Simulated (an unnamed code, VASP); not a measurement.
# Cross-check of ZrSe2 between VASP and the unnamed code

Aim: how closely do two programs agree when they are given the same cell, functional and k mesh?

Method: plane waves, with VASP 6.6.1 beside it; band structure at HSE06 and band structure at HSE03, in the unnamed code.

## 1. The structure

The structure is trigonal, space group P-3m1 (No. 164). The conventional cell has a = 3.811 Å, b = 3.811 Å, c = 6.400 Å, α = 90.00°, β = 90.00°, γ = 120.00°. Nearest to Zr lie 6 Se at 2.70 Å. Nearest to Se lie 3 Zr at 2.70 Å. Farther neighbours and most contacts between anions are not listed.

Structure file:

```xyz
3
Lattice="3.8112 0.0000 0.0000 -1.9056 3.3006 0.0000 0.0000 0.0000 6.3999" Properties=species:S:1:pos:R:3 pbc="T T T"
Zr    0.0000    0.0000    0.0000
Se    1.9056    1.1002    4.8376
Se    0.0000    2.2004    1.5623
```

## 2. VASP: band structure, HSE06

Levels along a path test the potential and the projectors away from the mesh points.

Lines of VASP's logs that name or quote its potential files are left out.

Input file INCAR:

```
SYSTEM = ZrSe2
PREC = Accurate
ENCUT = 400
EDIFF = 1E-06
NELM = 100
ISMEAR = 0
SIGMA = 0.02
LREAL = .FALSE.
ALGO = Normal
LHFCALC = .TRUE.
AEXX = 0.25
GGA = PE
HFSCREEN = 0.2
LASPH = .TRUE.
NBANDS = 18
PRECFOCK = Fast
LORBIT = 11
LWAVE = .FALSE.
LCHARG = .FALSE.
KPAR = 4
```

Input file POSCAR:

```
ZrSe2
1.0
    3.8111525102      0.0000000000      0.0000000000
   -1.9055762551      3.3005548915      0.0000000000
    0.0000000000      0.0000000000      6.3999068900
Zr Se
1 2
Direct
    0.0000000000      0.0000000000      0.0000000000
    0.6666666700      0.3333333300      0.7558824100
    0.3333333300      0.6666666700      0.2441175900
```

Input file KPOINTS:

```
Automatic mesh
0
Gamma
4 4 2
0 0 0
```

Input file KPOINTS_OPT:

```
Line mode
6
Line-mode
Reciprocal
  0.00000000   0.00000000   0.00000000 GAMMA
  0.50000000   0.00000000   0.00000000 M

  0.50000000   0.00000000   0.00000000 M
  0.33333333   0.33333333   0.00000000 K

  0.33333333   0.33333333   0.00000000 K
  0.00000000   0.00000000   0.00000000 GAMMA

  0.00000000   0.00000000   0.00000000 GAMMA
  0.00000000   0.00000000   0.50000000 A

  0.00000000   0.00000000   0.50000000 A
  0.50000000   0.00000000   0.50000000 L

  0.50000000   0.00000000   0.50000000 L
  0.33333333   0.33333333   0.50000000 H

  0.33333333   0.33333333   0.50000000 H
  0.00000000   0.00000000   0.50000000 A

  0.50000000   0.00000000   0.50000000 L
  0.50000000   0.00000000   0.00000000 M

  0.33333333   0.33333333   0.00000000 K
  0.33333333   0.33333333   0.50000000 H
```

PAW data sets: Zr_sv and Se (PBE family, release 64).

Started as:

```sh
$ mpirun -np 4 vasp_std
```

Numbers of over 12 decimals in the logs are rounded to 6 here.

Output:

```text
[banner, memory and clock lines left out]
running    4 mpi-ranks, on    1 nodes
 distrk:  each k-point on    1 cores,    4 groups
 distr:  one band on    1 cores,    1 groups

 POSCAR found type information on POSCAR ZrSe
 POSCAR found :  2 types and       3 ions
 LDA part: xc-table for (Slater+PW92), standard interpolation
 found WAVECAR, reading the header
 POSCAR, INCAR and KPOINTS ok, starting setup
 FFT: planning ... GRIDC
 FFT: planning ... GRID_SOFT
 FFT: planning ... GRID
 reading WAVECAR
 the WAVECAR file was read successfully
 initial charge from wavefunction
 entering main loop
       N       E                     dE             d eps       ncg     rms          rms(c)
DAV:   1    -0.233805765667E+02   -0.23381E+02   -0.11552E+00   304   0.619E+00    0.293E+00
DAV:   2    -0.233420082230E+02    0.38568E-01   -0.93000E-02   306   0.230E+00    0.179E+00
DAV:   3    -0.233419295022E+02    0.78721E-04   -0.38824E-02   324   0.107E+00    0.109E+00
DAV:   4    -0.233418070131E+02    0.12249E-03   -0.29937E-03   386   0.356E-01    0.604E-01
DAV:   5    -0.233412881736E+02    0.51884E-03   -0.17292E-03   310   0.219E-01    0.306E-01
DAV:   6    -0.233413086926E+02   -0.20519E-04   -0.33365E-04   326   0.929E-02    0.154E-01
DAV:   7    -0.233412807149E+02    0.27978E-04   -0.36877E-05   322   0.396E-02    0.868E-02
DAV:   8    -0.233412781553E+02    0.25597E-05   -0.14737E-05   350   0.231E-02    0.465E-02
DAV:   9    -0.233412779182E+02    0.23712E-06   -0.19006E-06   256   0.111E-02
   1 F= -.23341278E+02 E0= -.23341278E+02  d E =-.346302E-35
 Start KPOINTS_OPT (optional k-point list driver)
k-point batch [1-8\54]
       N       E                     dE             ncg
DAV:   1    -0.784967643850E+03   -0.42742E+04      288
DAV:   2    -0.217090502285E+04   -0.13859E+04      362
DAV:   3    -0.229791592322E+04   -0.12701E+03      492
DAV:   4    -0.230223905076E+04   -0.43231E+01      382
DAV:   5    -0.230237083309E+04   -0.13178E+00      448
DAV:   6    -0.230237519747E+04   -0.43644E-02      448
DAV:   7    -0.230237529752E+04   -0.10006E-03      450
DAV:   8    -0.230237530007E+04   -0.25491E-05      306
DAV:   9    -0.230237530015E+04   -0.79016E-07      324
[...]
k-point batch [49-54\54]
       N       E                     dE             ncg
DAV:   1     0.697648423720E+03   -0.53159E+04      224
DAV:   2    -0.287706930075E+03   -0.98536E+03      252
DAV:   3    -0.360271658354E+03   -0.72565E+02      346
DAV:   4    -0.362726237845E+03   -0.24546E+01      288
DAV:   5    -0.362799217781E+03   -0.72980E-01      304
DAV:   6    -0.362801756098E+03   -0.25383E-02      328
DAV:   7    -0.362801803164E+03   -0.47066E-04      312
DAV:   8    -0.362801803964E+03   -0.79958E-06      240
```

From OUTCAR (step 2):

```text
ion  position               nearest neighbor table
   1  0.000  0.000  0.000-   2 2.70   3 2.70   3 2.70   2 2.70   2 2.70   3 2.70
   2  0.667  0.333  0.756-   1 2.70   1 2.70   1 2.70
   3  0.333  0.667  0.244-   1 2.70   1 2.70   1 2.70

  LATTYP: Found a hexagonal cell.
 ALAT       =     3.8111525102
 C/A-ratio  =     1.6792576190

 Subroutine GETGRP returns: Found 12 space group operations
 (whereof 12 operations were pure point group operations)

The static configuration has the point symmetry D_3d.

 Found      8 irreducible k-points:

   k-points           NKPTS =      8   k-points in BZ     NKDIM =     32   number of bands    NBANDS=     18

   dimension x,y,z NGX =    28 NGY =   28 NGZ =   42
   dimension x,y,z NGXF=    56 NGYF=   56 NGZF=   84

   ENCUT  =  400.0 eV  29.40 Ry    5.42 a.u.   6.22  6.22 10.44*2*pi/ulx,y,z

   NELECT =      24.0000    total number of electrons

 k-points in reciprocal lattice and weights: Automatic mesh
   0.00000000  0.00000000  0.00000000       0.031
   0.25000000 -0.00000000  0.00000000       0.188
   0.50000000 -0.00000000  0.00000000       0.094
   0.25000000  0.25000000  0.00000000       0.188
   0.00000000  0.00000000  0.50000000       0.031
   0.25000000 -0.00000000  0.50000000       0.188
   0.50000000 -0.00000000  0.50000000       0.094
   0.25000000  0.25000000  0.50000000       0.188

  exchange ACFDT corr.  =         0.00000000  see jH, gK, PRB 81, 115126

 average (electrostatic) potential at core
       1 -76.1603       2 -49.9434       3 -49.9434

 E-fermi :   3.4926

 k-point     1 :       0.0000    0.0000    0.0000
  band No.  band energies     occupation
    ...
      8       0.4195      2.00000
      9       0.4195      2.00000
     10       3.2125      2.00000
     11       3.3201      2.00000
     12       3.3201      2.00000
     13       5.2128      0.00000
     14       5.2128      0.00000
     15       5.7909      0.00000
     16       8.5648      0.00000
     17       8.5648      0.00000
    ...

 k-point     2 :       0.2500   -0.0000    0.0000
  band No.  band energies     occupation
    ...
      8      -0.1533      2.00000
      9       0.4775      2.00000
     10       0.6432      2.00000
     11       2.2347      2.00000
     12       2.7122      2.00000
     13       4.9869      0.00000
     14       6.3688      0.00000
     15       6.5687      0.00000
     16       8.3254      0.00000
     17       8.6283      0.00000
    ...

 k-point     3 :       0.5000   -0.0000    0.0000
  band No.  band energies     occupation
    ...
      8       0.0534      2.00000
      9       0.5437      2.00000
     10       0.6184      2.00000
     11       1.1775      2.00000
     12       1.9330      2.00000
     13       4.6340      0.00000
     14       6.8301      0.00000
     15       7.2002      0.00000
     16       9.1202      0.00000
     17       9.2557      0.00000
    ...

  energy-cutoff  :      400.00
  volume of cell :       80.50
      direct lattice vectors                 reciprocal lattice vectors
     3.811152510  0.000000000  0.000000000     0.262387820  0.151489679  0.000000000
    -1.905576255  3.300554892  0.000000000     0.000000000  0.302979357  0.000000000
     0.000000000  0.000000000  6.399906890     0.000000000  0.000000000  0.156252273

 POSITION                                       TOTAL-FORCE (eV/Angst)
 -----------------------------------------------------------------------------------
      0.00000      0.00000      0.00000         0.000000      0.000000      0.000000
      1.90558      1.10018      4.83758        -0.000000      0.000000      0.161612
     -0.00000      2.20037      1.56233        -0.000000      0.000000     -0.161612
 -----------------------------------------------------------------------------------
    total drift:                               -0.000000      0.000000      0.000000

  FREE ENERGIE OF THE ION-ELECTRON SYSTEM (eV)
  ---------------------------------------------------
  free  energy   TOTEN  =       -23.3412779182 eV

  energy  without entropy=      -23.3412779182  energy(sigma->0) =      -23.34127792

 total charge
# of ion       s       p       d       tot
------------------------------------------
    1        2.165   6.018   1.325   9.508
    2        1.471   2.464   0.026   3.961
    3        1.471   2.464   0.026   3.961
--------------------------------------------------
tot          5.107  10.946   1.378  17.430

[... 3 further parts left out ...]
```

(Continued in part 2 of 3.)

[Lines on the potential files, build, host, timing and source positions are cut from VASP's logs without a mark.]

[Logs are printed without paths, hosts, clocks, repeated set-up lines and the standing remarks that a program may print on its own settings, such as how far it seeks lower states.]

[Hosts, paths, dates, database ids (printed as entryN), source tags and the programs' standing remarks are cut or masked in the printed files.]
